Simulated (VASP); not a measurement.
# GdIn (Pm-3m) in VASP: a series of runs

GdIn is run at these levels: LDA; tasks: single point.

Everything below comes from runs of VASP 6.6.1. Logs are shortened: lines on timing, memory, paths and dates and some standing lists are left out, and cuts for length are marked.

## Step 1: The cell of the first run

It takes space group Pm-3m (No. 221, cubic). Conventional cell: a = 3.585 Å, b = 3.585 Å, c = 3.585 Å, α = 90.00°, β = 90.00°, γ = 90.00°. Gd (site symmetry m-3m) has 8 In at 3.10 Å and 6 Gd at 3.58 Å within 4.1 Å. Within 4.1 Å of In (site symmetry m-3m) lie 8 Gd at 3.10 Å and 6 In at 3.58 Å.

## Step 2: Single point, LDA, collinear spin, ferromagnetic start (23.03 Å³/atom)

INCAR reads:

```
SYSTEM = GdIn
PREC = Accurate
ENCUT = 520
EDIFF = 1E-7
ISMEAR = -1
SIGMA = 0.03
LREAL = .False.
LASPH = .True.
NELM = 150
ALGO = Normal
ISIF = 2
LWAVE = .False.
LCHARG = .False.
ISPIN = 2
MAGMOM = 7 0
LORBIT = 11
LMAXMIX = 6
GGA = CA
NBANDS = 26
```

KPOINTS reads:

```
regular mesh
0
Gamma
  10 10 10
  0 0 0
```

POSCAR reads:

```
GdIn
1.0
    3.5848423217      0.0000000000      0.0000000000
    0.0000000000      3.5848423217      0.0000000000
    0.0000000000      0.0000000000      3.5848423217
Gd In
1 1
Direct
    0.0000000000      0.0000000000      0.0000000000
    0.5000000000      0.5000000000      0.5000000000
```

Potentials or basis: VASP PAW PBE potentials, release 64 (Gd, In_d).

Launch:

```bash
cat potpaw_PBE.64/Gd/POTCAR potpaw_PBE.64/In_d/POTCAR > POTCAR
mpirun -np 1 vasp_std > vasp.out
```

OUTCAR:

```text
SYSTEM = GdIn
   PREC = Accurate
   ENCUT = 520
   EDIFF = 1E-7
   ISMEAR = -1
   LREAL = .False.
   LASPH = .True.
   NELM = 150
   ISIF = 2
   ISPIN = 2
   LORBIT = 11
   GGA = CA

 ion  position               nearest neighbor table
   1  0.000  0.000  0.000-   2 3.10   2 3.10   2 3.10   2 3.10   2 3.10   2 3.10   2 3.10   2 3.10

   2  0.500  0.500  0.500-   1 3.10   1 3.10   1 3.10   1 3.10   1 3.10   1 3.10   1 3.10   1 3.10

  LATTYP: Found a simple cubic cell.
 ALAT       =     3.5848423217

  Lattice vectors:

 A1 = (   3.5848423217,   0.0000000000,   0.0000000000)
 A2 = (   0.0000000000,   3.5848423217,   0.0000000000)
 A3 = (   0.0000000000,   0.0000000000,   3.5848423217)

Analysis of symmetry for initial positions (statically):
=====================================================================
 Subroutine PRICEL returns:
 Original cell was already a primitive cell.

 Routine SETGRP: Setting up the symmetry group for a
 simple cubic supercell.

 Subroutine GETGRP returns: Found 48 space group operations
 (whereof 48 operations were pure point group operations)
 out of a pool of 48 trial point group operations.

The static configuration has the point symmetry O_h .

Analysis of symmetry for dynamics (positions and initial velocities):
=====================================================================
 Subroutine PRICEL returns:
 Original cell was already a primitive cell.

 Routine SETGRP: Setting up the symmetry group for a
 simple cubic supercell.

 Subroutine GETGRP returns: Found 48 space group operations
 (whereof 48 operations were pure point group operations)
 out of a pool of 48 trial point group operations.

The dynamic configuration has the point symmetry O_h .

Analysis of structural, dynamic, and magnetic symmetry:
=====================================================================
 Subroutine PRICEL returns:
 Original cell was already a primitive cell.

 Routine SETGRP: Setting up the symmetry group for a
 simple cubic supercell.

 Subroutine GETGRP returns: Found 48 space group operations
 (whereof 48 operations were pure point group operations)
 out of a pool of 48 trial point group operations.

The overall configuration has the point symmetry O_h .

 Subroutine INISYM returns: Found 48 space group operations
 (whereof 48 operations are pure point group operations),
 and found     1 'primitive' translations

----------------------------------------------------------------------------------------

                                     Primitive cell

  volume of cell :      46.0691

  direct lattice vectors                    reciprocal lattice vectors
     3.584842322  0.000000000  0.000000000     0.278952297  0.000000000  0.000000000
     0.000000000  3.584842322  0.000000000     0.000000000  0.278952297  0.000000000
     0.000000000  0.000000000  3.584842322     0.000000000  0.000000000  0.278952297

  length of vectors
     3.584842322  3.584842322  3.584842322     0.278952297  0.278952297  0.278952297

  position of ions in fractional coordinates (direct lattice)
     0.000000000  0.000000000  0.000000000
     0.500000000  0.500000000  0.500000000

  ion indices of the primitive-cell ions
   primitive index   ion index
                 1           1
                 2           2

----------------------------------------------------------------------------------------

 KPOINTS: regular mesh

Automatic generation of k-mesh.
 Grid dimensions read from file:
 generate k-points for:   10   10   10

 Generating k-lattice:

  Cartesian coordinates                     Fractional coordinates (reciprocal lattice)
     0.027895230  0.000000000  0.000000000     0.100000000  0.000000000  0.000000000
     0.000000000  0.027895230  0.000000000     0.000000000  0.100000000  0.000000000
     0.000000000  0.000000000  0.027895230     0.000000000  0.000000000  0.100000000

  Length of vectors
     0.027895230  0.027895230  0.027895230

  Shift w.r.t. Gamma in fractional coordinates (k-lattice)
     0.000000000  0.000000000  0.000000000

 Subroutine IBZKPT returns following result:
 ===========================================

 Found     56 irreducible k-points:

 Following reciprocal coordinates:
            Coordinates               Weight
  0.000000  0.000000  0.000000      1.000000
  0.100000  0.000000  0.000000      6.000000
  0.200000  0.000000  0.000000      6.000000
  0.300000  0.000000  0.000000      6.000000
  0.400000  0.000000  0.000000      6.000000
  0.500000  0.000000  0.000000      3.000000
[... 16 lines left out ...]
  0.200000  0.100000  0.100000     24.000000
  0.300000  0.100000  0.100000     24.000000
 [... further k-points ...]
   k-points           NKPTS =     56   k-points in BZ     NKDIM =     56   number of bands    NBANDS=     26
   number of dos      NEDOS =    301   number of ions     NIONS =      2
   total plane-waves  NPLWV =  21952
   dimension x,y,z NGX =    28 NGY =   28 NGZ =   28
   dimension x,y,z NGXF=    56 NGYF=   56 NGZF=   56
   ions per type =               1   1
   NGX,Y,Z   is equivalent  to a cutoff of  12.98, 12.98, 12.98 a.u.
   NGXF,Y,Z  is equivalent  to a cutoff of  25.97, 25.97, 25.97 a.u.
 SYSTEM =  GdIn
   PREC   = accura    normal or accurate (medium, high low for compatibility)
   ISTART =      0    job   : 0-new  1-cont  2-samecut
   ICHARG =      2    charge: 1-file 2-atom 10-const
   ISPIN  =      2    spin polarized calculation?
   LNONCOLLINEAR =      F non collinear calculations
   LSORBIT =      F    spin-orbit coupling
   LASPH  =      T    aspherical Exc in radial PAW
   ENCUT  =  520.0 eV  38.22 Ry    6.18 a.u.   6.67  6.67  6.67*2*pi/ulx,y,z
   NELM   =    150;   NELMIN=  2; NELMDL= -5     # of ELM steps
   EDIFF  = 0.1E-06   stopping-criterion for ELM
   LREAL  =      F    real-space projection
   EDIFFG = 0.1E-05   stopping-criterion for IOM
   NSW    =      0    number of steps for IOM
   IBRION =     -1    ionic relax: 0-MD 1-quasi-New 2-CG
   NFREE  =      0    steps in history (QN), initial steepest desc. (CG)
   ISIF   =      2    stress and relaxation
   ISYM   =      2    0-nonsym 1-usesym 2-fastsym
   POTIM  = 0.5000    time-step for ionic-motion
   TEBEG  =    0.0;   TEEND  =   0.0 temperature during run
   PSTRESS=    0.0 pullay stress
   NELECT =      31.0000    total number of electrons
   NUPDOWN=      -1.0000    fix difference up-down
   EMIN   =  10.00;   EMAX   =-10.00  energy-range for DOS
   EFERMI =   0.00;   METHOD = LEGACY
   ISMEAR =    -1;   SIGMA  =   0.03  broadening in eV -4-tet -1-fermi 0-gaus
   EFERMI_NEDOS =   21; number of points for ismear=-14 and -15
   IALGO  =     38    algorithm
   IMIX   =      4    mixing-type and parameters
     AMIX     =   0.40;   BMIX     =  1.00
     AMIX_MAG =   1.60;   BMIX_MAG =  1.00
  volume/ion in A,a.u.               =      23.03       155.44
  Fermi-wavevector in a.u.,A,eV,Ry     =   1.434582  2.710967 28.001132  2.058025
  Thomas-Fermi vector in A             =   2.553975
   LORBIT       =     11    0 simple, 1 ext, 2 COOP (PROOUT), +10 PAW based schemes
   GGA     = CA    functional components
   LHFCALC =     F    Hartree Fock is set to
   AEXX    =    0.0000 exact exchange contribution
   IVDW    =     0    specifies the selected vdW correction
   LEPSILON=     F    determine dielectric tensor
   LRPA    =     F    only Hartree local field effects (RPA)
 spin polarized calculation
  energy-cutoff  :      520.00
  volume of cell :       46.07
 maximum number of plane-waves:      1261
 NGX is ok and might be reduce to    28
   NGX = 13   NGY = 13   NGZ = 13

 number of electron      30.9999986 magnetization       7.0764684

 Free energy of the ion-electron system (eV)
  ---------------------------------------------------
  ext. energy  EPLUGINS =         0.00000000
  ---------------------------------------------------
  free energy    TOTEN  =       -15.97450138 eV

  energy without entropy =      -15.97118374  energy(sigma->0) =      -15.97284256

 E-fermi :   6.7318     XC(G=0): -11.5977

 val. band max:        6.7110661895   @ k =   0.5000   0.1000   0.1000
 cond. band min:       6.7420596125   @ k =   0.4000   0.4000   0.4000
 fundamental gap:      0.0309934230
 Fermi energy:         6.7317842235

 spin component 1

 k-point     1 :       0.0000    0.0000    0.0000
  band No.  band energies     occupation
      1     -37.8202      1.00000
      2     -15.2978      1.00000
      3     -15.2978      1.00000
      4     -15.2978      1.00000
      5      -7.6821      1.00000
      6      -7.6821      1.00000
[... 18 lines left out ...]
     25      10.8795      0.00000
     26      15.1576      0.00000

 k-point     2 :       0.1000    0.0000    0.0000
  band No.  band energies     occupation
      1     -37.8177      1.00000
      2     -15.3472      1.00000
      3     -15.2951      1.00000
      4     -15.2951      1.00000
      5      -7.6796      1.00000
      6      -7.6608      1.00000
[... 18 lines left out ...]
     25      11.9667      0.00000
     26      15.7605      0.00000

 k-point     3 :       0.2000    0.0000    0.0000
  band No.  band energies     occupation
      1     -37.8112      1.00000
      2     -15.4738      1.00000
      3     -15.2878      1.00000
      4     -15.2878      1.00000
      5      -7.6728      1.00000
      6      -7.6050      1.00000
[... 572 lines left out ...]
 k-point    23 :       0.2000    0.1000    0.1000
  band No.  band energies     occupation
      1     -37.8064      1.00000
      2     -15.4646      1.00000
      3     -15.3330      1.00000
      4     -15.3271      1.00000
      5      -7.6422      1.00000
      6      -7.5928      1.00000
[... 18 lines left out ...]
     25      13.2544      0.00000
     26      16.5886      0.00000

 k-point    24 :       0.3000    0.1000    0.1000
  band No.  band energies     occupation
      1     -37.7984      1.00000
      2     -15.6117      1.00000
      3     -15.3195      1.00000
      4     -15.3176      1.00000
      5      -7.6358      1.00000
      6      -7.5612      1.00000
[... 18 lines left out ...]
     25      14.4596      0.00000
     26      15.7460      0.00000

 [... further k-points ...]

 spin component 2

 k-point     1 :       0.0000    0.0000    0.0000
  band No.  band energies     occupation
      1     -34.9832      1.00000
      2     -13.1909      1.00000
      3     -13.1909      1.00000
      4     -13.1909      1.00000
      5      -7.6879      1.00000
      6      -7.6879      1.00000
[... 18 lines left out ...]
     25      11.8666      0.00000
     26      15.7113      0.00000

 k-point     2 :       0.1000    0.0000    0.0000
  band No.  band energies     occupation
      1     -34.9801      1.00000
      2     -13.2546      1.00000
      3     -13.1882      1.00000
      4     -13.1882      1.00000
      5      -7.6854      1.00000
      6      -7.6658      1.00000
[... 18 lines left out ...]
     25      12.7280      0.00000
     26      16.3011      0.00000

 k-point     3 :       0.2000    0.0000    0.0000
  band No.  band energies     occupation
      1     -34.9718      1.00000
      2     -13.4166      1.00000
      3     -13.1811      1.00000
      4     -13.1811      1.00000
      5      -7.6789      1.00000
      6      -7.6080      1.00000
[... 572 lines left out ...]
 k-point    23 :       0.2000    0.1000    0.1000
  band No.  band energies     occupation
      1     -34.9657      1.00000
      2     -13.4055      1.00000
      3     -13.2386      1.00000
      4     -13.2304      1.00000
      5      -7.6479      1.00000
      6      -7.5966      1.00000
[... 18 lines left out ...]
     25      13.9706      0.00000
     26      16.9463      0.00000

 k-point    24 :       0.3000    0.1000    0.1000
  band No.  band energies     occupation
      1     -34.9557      1.00000
      2     -13.5897      1.00000
      3     -13.2222      1.00000
      4     -13.2210      1.00000
      5      -7.6422      1.00000
      6      -7.5604      1.00000
[... 18 lines left out ...]
     25      15.1573      0.00000
     26      16.0741      0.00000

 [... further k-points ...]
[... 5 lines left out ...]
  --------------------------------------------------------------------------------------
  -------------------------------------------------------------------------------------
  Total        2.1333916      2.1333916      2.1333916      0.0000000      0.0000000      0.0000000
  in kB       74.1943750     74.1943750     74.1943750      0.0000000      0.0000000      0.0000000
  external PRESSURE =      74.1943750 kB  Pullay stress =       0.0000000 kB

 VOLUME and BASIS-vectors are now :
 -----------------------------------------------------------------------------
  energy-cutoff  :      520.00
  volume of cell :       46.07
      direct lattice vectors                 reciprocal lattice vectors
     3.584842322  0.000000000  0.000000000     0.278952297  0.000000000  0.000000000
     0.000000000  3.584842322  0.000000000     0.000000000  0.278952297  0.000000000
     0.000000000  0.000000000  3.584842322     0.000000000  0.000000000  0.278952297

 POSITION                                       TOTAL-FORCE (eV/Angst)
 -----------------------------------------------------------------------------------
      0.00000      0.00000      0.00000         0.000000      0.000000      0.000000
      1.79242      1.79242      1.79242         0.000000      0.000000      0.000000
 -----------------------------------------------------------------------------------
    total drift:                                0.000000      0.000000      0.000000

  FREE ENERGIE OF THE ION-ELECTRON SYSTEM (eV)
  ---------------------------------------------------
  free  energy   TOTEN  =       -15.9745013813 eV

  energy  without entropy=      -15.9711837388  energy(sigma->0) =      -15.97284256

 total charge

# of ion       s       p       d       f       tot
--------------------------------------------------
    1        2.039   5.570   0.639   7.041  15.289
    2        0.956   0.850   9.844   0.000  11.650
--------------------------------------------------
tot          2.995   6.420  10.483   7.041  26.939

 magnetization (x)

# of ion       s       p       d       f       tot
--------------------------------------------------
    1        0.000  -0.052   0.129   6.723   6.800
    2       -0.020  -0.013   0.002   0.000  -0.030
--------------------------------------------------
tot         -0.019  -0.065   0.131   6.723   6.770
```

Wall time 1.7 min (1 thread of AMD EPYC 9R45 (Zen 5), shared host); peak memory 0.21 GiB.

Results:

* Free energy: -15.9745 eV
* Pressure: 7.4 GPa
* Net moment: 7.08 μB per cell
* Site moments: Gd +6.80; In -0.03 μB
* Valence electrons inside the program's atomic spheres: Gd 15.29; In 11.65

Levels at points of the mesh, in eV from the Fermi level:
Spin up:
| k point | band 16 | band 17 | band 18 | band 19 | band 20 | band 21 | band 22 | band 23 |
| --- | --- | --- | --- | --- | --- | --- | --- | --- |
| (0.00, 0.00, 0.00) | -4.22 | -4.17 | -0.75 | -0.75 | 3.87 | 3.87 | 3.87 | 4.15 |
| (0.50, 0.00, 0.00) | -4.17 | -4.15 | -4.15 | -0.34 | 0.48 | 0.48 | 4.15 | 5.63 |
| (0.50, 0.50, 0.00) | -4.15 | -4.14 | -0.96 | -0.96 | -0.50 | 2.40 | 2.40 | 5.81 |
| (0.50, 0.50, 0.50) | -4.16 | -3.13 | -3.13 | -3.13 | -1.85 | 5.32 | 5.32 | 5.32 |
Spin down:
```
           k point  band 9  band 10  band 11  band 12  band 13  band 14  band 15  band 16
(0.00, 0.00, 0.00)  -14.27    -8.44    -0.11    -0.11     0.44     0.44     0.44     0.52
(0.50, 0.00, 0.00)  -14.19    -5.34    -4.15     0.39     0.40     0.50     0.57     0.57
(0.50, 0.50, 0.00)  -14.09    -5.58    -0.92    -0.92     0.15     0.42     0.51     0.51
(0.50, 0.50, 0.50)  -14.09    -2.84    -2.84    -2.84    -2.62     0.54     0.54     0.54
```

Caveat: the cell stands under pressure; the PAW data sets were made with another functional, which shifts forces and pressure a little; spin-orbit coupling is left out, which moves the levels of the heavy elements; semilocal functionals describe open f shells poorly, which spoils levels, moments and volumes. The state reached can hang on the start; a lower one may exist.

(Part 1 of 2 ends here.)
